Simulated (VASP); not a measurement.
# Gap, carriers and strain in HfS2 (P-3m1), part 10 of 10

Wanted: where the band edges of HfS2 lie, how heavy the carriers are and how strain moves the gap. The start is a computed cell from the Materials Project.

VASP 6.6.1, plane waves and PAW; the level of theory is named at each step.

So far. Step 24 (Bands of the strained cell): The run ends at a pressure of 0.56 GPa.

**26. Orbitals for bands with HSE06**

This step: PBE; plane waves and PAW (Hf_pv, S) (VASP 6.6.1).

The hybrid starts from PBE orbitals, which saves many expensive cycles.

INCAR

```
SYSTEM = HfS2
PREC = Accurate
ENCUT = 400
EDIFF = 1E-05
NELM = 100
ISMEAR = 0
SIGMA = 0.02
LREAL = .FALSE.
ALGO = Normal
GGA = PE
NBANDS = 17
LASPH = .TRUE.
LORBIT = 11
LWAVE = .TRUE.
LCHARG = .FALSE.
KPAR = 4
```

POSCAR

```
HfS2
1.0
    3.6396640000      0.0000000000      0.0000000000
   -1.8198320000      3.1520420000      0.0000000000
    0.0000000000      0.0000000000      6.0555620000
Hf S
1 2
Direct
    0.0000000000      0.0000000000      0.0000000000
    0.6666670000      0.3333330000      0.7618284402
    0.3333330000      0.6666670000      0.2381715598
```

KPOINTS

```
Automatic mesh
0
Gamma
4 4 4
0 0 0
```

PAW data sets: Hf_pv and S (PBE family, release 64).

On the command line:

```bash
> mpirun -np 4 vasp_std
```

Output:

```text
[... set-up lines as in an earlier step ...]
 entering main loop
       N       E                     dE             d eps       ncg     rms          rms(c)
DAV:   1     0.788379395114E+02    0.78838E+02   -0.96512E+03   450   0.925E+02
DAV:   2    -0.201246182731E+02   -0.98963E+02   -0.95205E+02   607   0.218E+02
DAV:   3    -0.246642971467E+02   -0.45397E+01   -0.45274E+01   553   0.422E+01
DAV:   4    -0.247222227694E+02   -0.57926E-01   -0.57904E-01   642   0.562E+00
DAV:   5    -0.247233634860E+02   -0.11407E-02   -0.11406E-02   594   0.716E-01    0.488E+01
DAV:   6    -0.229400735763E+02    0.17833E+01   -0.49387E+00   500   0.107E+01    0.369E+01
DAV:   7    -0.229080461093E+02    0.32027E-01   -0.18356E+00   572   0.779E+00    0.369E+00
DAV:   8    -0.228389065751E+02    0.69140E-01   -0.32313E-01   559   0.320E+00    0.181E+00
DAV:   9    -0.228359994914E+02    0.29071E-02   -0.28139E-02   586   0.102E+00    0.792E-01
DAV:  10    -0.228360998376E+02   -0.10035E-03   -0.30771E-03   562   0.295E-01    0.383E-01
DAV:  11    -0.228361759562E+02   -0.76119E-04   -0.15157E-04   536   0.860E-02    0.167E-01
DAV:  12    -0.228361762319E+02   -0.27574E-06   -0.24183E-05   456   0.278E-02
   1 F= -.22836176E+02 E0= -.22836176E+02  d E =-.181813E-18
 writing wavefunctions
```

Run time: 6 s. Hardware: 4 MPI ranks of Intel Xeon Platinum 8488C (Sapphire Rapids), shared host; peak memory 0.6 GiB; 21 s of CPU time.

OUTCAR, selected parts (step 26):

```text
   k-points           NKPTS =     13   k-points in BZ     NKDIM =     13   number of bands    NBANDS=     17

   NELECT =      22.0000    total number of electrons

 E-fermi :   2.9840

 k-point     1 :       0.0000    0.0000    0.0000
  band No.  band energies     occupation
    ...
      7       0.1964      2.00000
      8       0.1964      2.00000
      9       2.8323      2.00000
     10       2.8654      2.00000
     11       2.8654      2.00000
     12       4.8979      0.00000
     13       4.8980      0.00000
     14       5.5203      0.00000
     15       8.3841      0.00000
     16       8.3991      0.00000
    ...

  Total        0.4300430      0.4300432      0.3651732     -0.0000000      0.0000000      0.0000000
  in kB        9.9177868      9.9177901      8.4217376     -0.0000000      0.0000000      0.0000000
  external PRESSURE =       9.4191048 kB  Pullay stress =       0.0000000 kB

 POSITION                                       TOTAL-FORCE (eV/Angst)
 -----------------------------------------------------------------------------------
      0.00000      0.00000      0.00000         0.000000      0.000000      0.000000
      1.81983      1.05068      4.61330         0.000000     -0.000000      0.027289
     -0.00000      2.10136      1.44226        -0.000000      0.000000     -0.027289
 -----------------------------------------------------------------------------------
    total drift:                                0.000000     -0.000000      0.000000

  FREE ENERGIE OF THE ION-ELECTRON SYSTEM (eV)
  ---------------------------------------------------
  free  energy   TOTEN  =       -22.8361762319 eV

  energy  without entropy=      -22.8361762319  energy(sigma->0) =      -22.83617623

[... 6 parts as in an earlier step ...]

[... 10 further parts left out ...]
```

A gap read on the k-mesh alone can miss the band edges.

Numbers from this step:

```
SCF cycles                     : 12
bands                          : 17
irreducible k-points           : 13
free energy (TOTEN)            : -22.84 eV
Fermi energy                   : 2.984 eV
pressure                       : 0.9419 GPa
valence top at k               : 0, 0, 0
least direct gap at k          : 0, 0.25, 0.25
gap on the k-mesh              : 1.161 eV
least direct gap on the k-mesh : 1.924 eV
```

At this level the gap is 1.16 eV on the k-mesh of the self-consistent run, which can miss the band edges.

**27. Bands with HSE06**

This step: HSE06; plane waves and PAW (Hf_pv, S) (VASP 6.6.1).

A quarter of screened exact exchange corrects much of the semilocal gap error; its cost forces a coarser mesh.

INCAR

```
SYSTEM = HfS2
PREC = Accurate
ENCUT = 400
EDIFF = 1E-06
NELM = 100
ISMEAR = 0
SIGMA = 0.02
LREAL = .FALSE.
ALGO = Normal
LHFCALC = .TRUE.
AEXX = 0.25
GGA = PE
HFSCREEN = 0.2
LASPH = .TRUE.
NBANDS = 17
PRECFOCK = Fast
LORBIT = 11
LWAVE = .FALSE.
LCHARG = .FALSE.
KPAR = 4
ISIF = 2
```

POSCAR is that of step 26.

KPOINTS is that of step 26.

KPOINTS_OPT

```
Line mode
8
Line-mode
Reciprocal
  0.00000000   0.00000000   0.00000000 GAMMA
  0.50000000   0.00000000   0.00000000 M

  0.50000000   0.00000000   0.00000000 M
  0.33333333   0.33333333   0.00000000 K

  0.33333333   0.33333333   0.00000000 K
  0.00000000   0.00000000   0.00000000 GAMMA

  0.00000000   0.00000000   0.00000000 GAMMA
  0.00000000   0.00000000   0.50000000 A

  0.00000000   0.00000000   0.50000000 A
  0.50000000   0.00000000   0.50000000 L

  0.50000000   0.00000000   0.50000000 L
  0.33333333   0.33333333   0.50000000 H

  0.33333333   0.33333333   0.50000000 H
  0.00000000   0.00000000   0.50000000 A

  0.50000000   0.00000000   0.50000000 L
  0.50000000   0.00000000   0.00000000 M

  0.33333333   0.33333333   0.00000000 K
  0.33333333   0.33333333   0.50000000 H
```

The run starts from files that an earlier step left in the folder.

On the command line:

```bash
> mpirun -np 4 vasp_std
```

Output:

```text
[banner, memory and clock lines left out]
running    4 mpi-ranks, on    1 nodes
 distrk:  each k-point on    1 cores,    4 groups
 distr:  one band on    1 cores,    1 groups

 POSCAR found type information on POSCAR HfS
 POSCAR found :  2 types and       3 ions
 LDA part: xc-table for (Slater+PW92), standard interpolation
 found WAVECAR, reading the header
 POSCAR, INCAR and KPOINTS ok, starting setup
 FFT: planning ... GRIDC
 FFT: planning ... GRID_SOFT
 FFT: planning ... GRID
 reading WAVECAR
 the WAVECAR file was read successfully
 initial charge from wavefunction
 entering main loop
       N       E                     dE             d eps       ncg     rms          rms(c)
DAV:   1    -0.269753786779E+02   -0.26975E+02   -0.61107E-01   482   0.436E+00    0.220E+00
DAV:   2    -0.269674149593E+02    0.79637E-02   -0.37316E-02   467   0.127E+00    0.171E+00
DAV:   3    -0.269656207258E+02    0.17942E-02   -0.15524E-02   481   0.703E-01    0.167E+00
DAV:   4    -0.269655441791E+02    0.76547E-04   -0.14667E-03   574   0.252E-01    0.113E+00
DAV:   5    -0.269653387340E+02    0.20545E-03   -0.42441E-04   564   0.106E-01    0.654E-01
DAV:   6    -0.269653276975E+02    0.11037E-04   -0.16047E-04   570   0.638E-02    0.360E-01
DAV:   7    -0.269653217665E+02    0.59310E-05   -0.12402E-05   566   0.234E-02    0.215E-01
DAV:   8    -0.269653201120E+02    0.16545E-05   -0.46860E-06   554   0.136E-02    0.135E-01
DAV:   9    -0.269653202045E+02   -0.92513E-07   -0.89598E-07   396   0.653E-03
   1 F= -.26965320E+02 E0= -.26965320E+02  d E =-.251666E-41
 Start KPOINTS_OPT (optional k-point list driver)
k-point batch [1-13\72]
       N       E                     dE             ncg
DAV:   1    -0.147295659361E+04   -0.76391E+04      466
DAV:   2    -0.285502266364E+04   -0.13821E+04      569
DAV:   3    -0.297057924987E+04   -0.11556E+03      569
DAV:   4    -0.297335122606E+04   -0.27720E+01      568
DAV:   5    -0.297339813159E+04   -0.46906E-01      585
DAV:   6    -0.297339934747E+04   -0.12159E-02      568
DAV:   7    -0.297339938424E+04   -0.36769E-04      560
DAV:   8    -0.297339938564E+04   -0.14087E-05      489
DAV:   9    -0.297339938575E+04   -0.10147E-06      457
[...]
k-point batch [66-72\72]
       N       E                     dE             ncg
DAV:   1     0.325882565998E+04   -0.60220E+04      246
DAV:   2     0.253663423566E+04   -0.72219E+03      302
DAV:   3     0.248561492706E+04   -0.51019E+02      338
DAV:   4     0.248465800191E+04   -0.95693E+00      305
DAV:   5     0.248464352612E+04   -0.14476E-01      313
DAV:   6     0.248464317558E+04   -0.35054E-03      303
DAV:   7     0.248464316531E+04   -0.10270E-04      303
DAV:   8     0.248464316496E+04   -0.34716E-06      246
```

Run time: 11 min. Hardware: 4 MPI ranks; peak memory 1.1 GiB.

OUTCAR, selected parts (step 27):

```text
   k-points           NKPTS =     13   k-points in BZ     NKDIM =     64   number of bands    NBANDS=     17

   NELECT =      22.0000    total number of electrons

  exchange ACFDT corr.  =         0.00000000  see jH, gK, PRB 81, 115126

 E-fermi :   2.4670

 k-point     1 :       0.0000    0.0000    0.0000
  band No.  band energies     occupation
    ...
      7      -0.6827      2.00000
      8      -0.6827      2.00000
      9       2.2623      2.00000
     10       2.2796      2.00000
     11       2.2796      2.00000
     12       5.2679      0.00000
     13       5.2680      0.00000
     14       5.9702      0.00000
     15       8.8770      0.00000
     16       8.8770      0.00000
    ...

  Total       -0.2834594     -0.2834595     -0.3867514      0.0000000      0.0000000     -0.0000000
  in kB       -6.5372291     -6.5372312     -8.9193806      0.0000000      0.0000000     -0.0000000
  external PRESSURE =      -7.3312803 kB  Pullay stress =       0.0000000 kB

 POSITION                                       TOTAL-FORCE (eV/Angst)
 -----------------------------------------------------------------------------------
      0.00000      0.00000      0.00000        -0.000000      0.000000      0.000000
      1.81983      1.05068      4.61330        -0.000000      0.000000      0.270674
     -0.00000      2.10136      1.44226         0.000000     -0.000000     -0.270674
 -----------------------------------------------------------------------------------
    total drift:                               -0.000001      0.000000      0.000001

  FREE ENERGIE OF THE ION-ELECTRON SYSTEM (eV)
  ---------------------------------------------------
  free  energy   TOTEN  =       -26.9653202045 eV

  energy  without entropy=      -26.9653202045  energy(sigma->0) =      -26.96532020

[... 7 parts as in an earlier step ...]

[... 9 further parts left out ...]
```

The k-mesh is coarse for exact exchange; levels may shift by about 0.1 eV on a finer one. The PAW data sets were made with PBE, which is usual practice but a small mismatch for other functionals.

Numbers from this step:

```yaml
scf_cycles: 9
free_energy_toten: -26.97 eV
fermi_energy: 2.467 eV
pressure: -0.7331 GPa
least_gap_on_mesh_and_path: 1.982 eV
least_direct_gap_on_mesh_and_path: 2.861 eV
valence_top_at_k: 0.04762, 0.04762, 0
```

Electronic bands along the path, in eV, zero at the valence-band top; v1 is the highest filled band, c1 the lowest empty one:

| point | v4 | v3 | v2 | v1 | c1 | c2 | c3 | c4 |
| --- | --- | --- | --- | --- | --- | --- | --- | --- |
| Γ | -2.99 | -0.04 | -0.03 | -0.03 | 2.96 | 2.96 | 3.66 | 6.57 |
| 0.57 of the way | -3.13 | -2.67 | -1.16 | -0.66 | 2.45 | 4.49 | 4.76 | 6.74 |
| M | -2.67 | -2.59 | -1.95 | -1.38 | 2.12 | 5.19 | 5.20 | 7.44 |
| 0.43 of the way | -2.55 | -2.53 | -2.21 | -1.79 | 2.88 | 4.93 | 4.98 | 6.84 |
| K | -3.77 | -2.25 | -2.25 | -1.84 | 3.61 | 4.79 | 4.79 | 6.75 |
| 0.43 of the way | -3.36 | -2.61 | -1.98 | -0.78 | 3.26 | 3.90 | 5.31 | 5.91 |
| Γ | -2.99 | -0.04 | -0.03 | -0.03 | 2.96 | 2.96 | 3.66 | 6.57 |
| 0.43 of the way | -2.98 | -0.67 | -0.07 | -0.07 | 2.95 | 2.95 | 3.82 | 6.70 |
| A | -2.96 | -1.74 | -0.13 | -0.13 | 2.93 | 2.93 | 3.94 | 6.92 |
| 0.57 of the way | -2.71 | -2.41 | -1.11 | -0.86 | 2.36 | 4.56 | 4.94 | 6.30 |
| L | -2.80 | -2.50 | -1.18 | -1.02 | 1.98 | 5.17 | 5.26 | 6.80 |
| 0.43 of the way | -2.67 | -2.58 | -1.88 | -1.24 | 2.65 | 5.00 | 5.01 | 6.64 |
| H | -3.94 | -2.28 | -1.95 | -1.95 | 3.81 | 4.47 | 4.47 | 7.29 |
| 0.57 of the way | -2.84 | -2.06 | -1.46 | -0.77 | 3.34 | 3.39 | 5.16 | 6.08 |
| A | -2.96 | -1.74 | -0.13 | -0.13 | 2.93 | 2.93 | 3.94 | 6.92 |
| jump to L | -2.80 | -2.50 | -1.18 | -1.02 | 1.98 | 5.17 | 5.26 | 6.80 |
| 0.57 of the way | -2.72 | -2.55 | -1.55 | -1.30 | 2.08 | 5.18 | 5.22 | 6.98 |
| M | -2.67 | -2.59 | -1.95 | -1.38 | 2.12 | 5.19 | 5.20 | 7.44 |
| jump to K | -3.77 | -2.25 | -2.25 | -1.84 | 3.61 | 4.79 | 4.79 | 6.75 |
| 0.43 of the way | -3.84 | -2.13 | -2.13 | -2.00 | 3.69 | 4.66 | 4.66 | 6.95 |
| H | -3.94 | -2.28 | -1.95 | -1.95 | 3.81 | 4.47 | 4.47 | 7.29 |

Of the projections kept (Hf, S), the largest for each band there; the rest of the weight can lie on other orbitals:

| point | v4 | v3 | v2 | v1 | c1 | c2 | c3 | c4 |
| --- | --- | --- | --- | --- | --- | --- | --- | --- |
| Γ | S 0.55 | S 0.97 | S 0.93 | S 0.93 | Hf 0.99 | Hf 0.99 | Hf 0.90 | Hf 0.65 |
| M | S 0.59 | S 0.66 | S 0.85 | S 0.81 | Hf 0.81 | Hf 1.00 | Hf 0.98 | Hf 0.89 |
| K | S 0.63 | S 0.73 | S 0.73 | S 0.76 | Hf 0.99 | Hf 0.80 | Hf 0.80 | Hf 0.88 |
| Γ | S 0.55 | S 0.97 | S 0.93 | S 0.93 | Hf 0.99 | Hf 0.99 | Hf 0.90 | Hf 0.65 |
| A | S 0.54 | S 0.96 | S 0.93 | S 0.93 | Hf 0.99 | Hf 0.99 | Hf 0.82 | Hf 0.63 |
| L | S 0.60 | S 0.67 | S 0.81 | S 0.85 | Hf 0.87 | Hf 1.00 | Hf 0.98 | Hf 0.59 |

The electronic bands as a text plot (rows in eV, shown from -5.3 to 5.9 only):

```
    5.6 |                             +
    5.2 |     +++++     ++              +++++   +++++    ++++
    4.7 |    ++    +++++  +          ++++    +++     ++      ++++
    4.2 |  ++           +  ++      ++ +         +      +
    3.8 |+++         +++ ++  ++++++  +         ++++     +    ++++
    3.3 | +        ++   ++++++     ++         +    +++++
    2.8 |++++                ++++++++++      +         ++
    2.4 |    +++ ++                    ++   +
    1.9 |       +                        +++             ++++
    1.4 |
    1.0 |
    0.5 |
    0.0 |***               ********                     *
   -0.4 | ****            *  *     ***                 *
   -0.9 |   *            * **   *    ********      ****  *
   -1.4 |  * *****      * ***    * ***  ******   ** **** ****
   -1.8 |      ********* *        *          ****  **   *  **** *
   -2.3 |   *      ****** *           ******* ******     **  ****
   -2.8 |***********    **********************   ************
   -3.2 | ** ****** * **** ***     **         * *      *   **
   -3.7 |   **     ********          **********     **** **  ***
   -4.2 |   **       *  ***      **** **       ******   *    ****
   -4.6 |  *  *    ** **   **   *       *    ** ***
   -5.1 |**    ****          ***         ****            ****
         Γ      M    K        Γ   A       L    H       A|L M|K  H
```

Force by atom:

| atom | x (eV/Å) | y (eV/Å) | z (eV/Å) | size |
| --- | --- | --- | --- | --- |
| Hf1 | 0.000 | 0.000 | 0.000 | 0.000 |
| S2 | 0.000 | 0.000 | 0.271 | 0.271 |
| S3 | 0.000 | 0.000 | -0.271 | 0.271 |

At this level the gap is 1.98 eV. The largest force, 0.27 eV/Å, shows that the atoms would still move at this level, mesh and basis.

**28. Outcome**

```
gap, PBE                                                                  : 1.17 eV
gap with spin-orbit coupling                                              : 1.11 eV
gap, HSE06 without spin-orbit coupling                                    : 1.98 eV
electron masses, over the table's valid entries, with spin-orbit coupling : 0.33 to 1.8 electron masses
hole masses, over the table's valid entries, with spin-orbit coupling     : 0.25 to 4.3 electron masses
mean electronic dielectric constant                                       : 8.07
```

In this P-3m1 structure the PBE gap is 1.17 eV and indirect; the smallest direct gap is 1.94 eV. Spin-orbit coupling changes the gap by -56 meV on the same mesh. HSE06, on a coarser mesh, gives 1.98 eV, 0.81 eV more. The masses of the two step lengths differ by up to 4 %, so the edges with valid masses are near parabolic there; other directions were not tested. The strain series leaves spin-orbit coupling out, which matters to this gap, so its slopes would differ with it. An edge lies off the Cartesian axes of reciprocal space, where x, y and z need not be principal axes, so masses along them can mix longitudinal and transverse values. Stretching all axes by 0.5 % moves the gap by +47 meV. Where a small direct gap sets a mass, a semilocal functional that makes the gap too small makes the mass too light; phonons, excitons and temperature are left out.

[Lines on the potential files, build, host, timing and source positions are cut from VASP's logs without a mark.]

[Logs are printed without paths, hosts, clocks, repeated set-up lines and the standing remarks that a program may print on its own settings, such as how far it seeks lower states.]

[Hosts, paths, dates, database ids (printed as entryN), source tags and the programs' standing remarks are cut or masked in the printed files.]

[In band tables of VASP the shares of atoms and orbitals are scaled to a sum of 1 inside the atoms' spheres.]

[Gaps and slopes under strain along one axis are those of the sampled path and mesh points; where strain splits equal valleys, another of them can be the edge.]
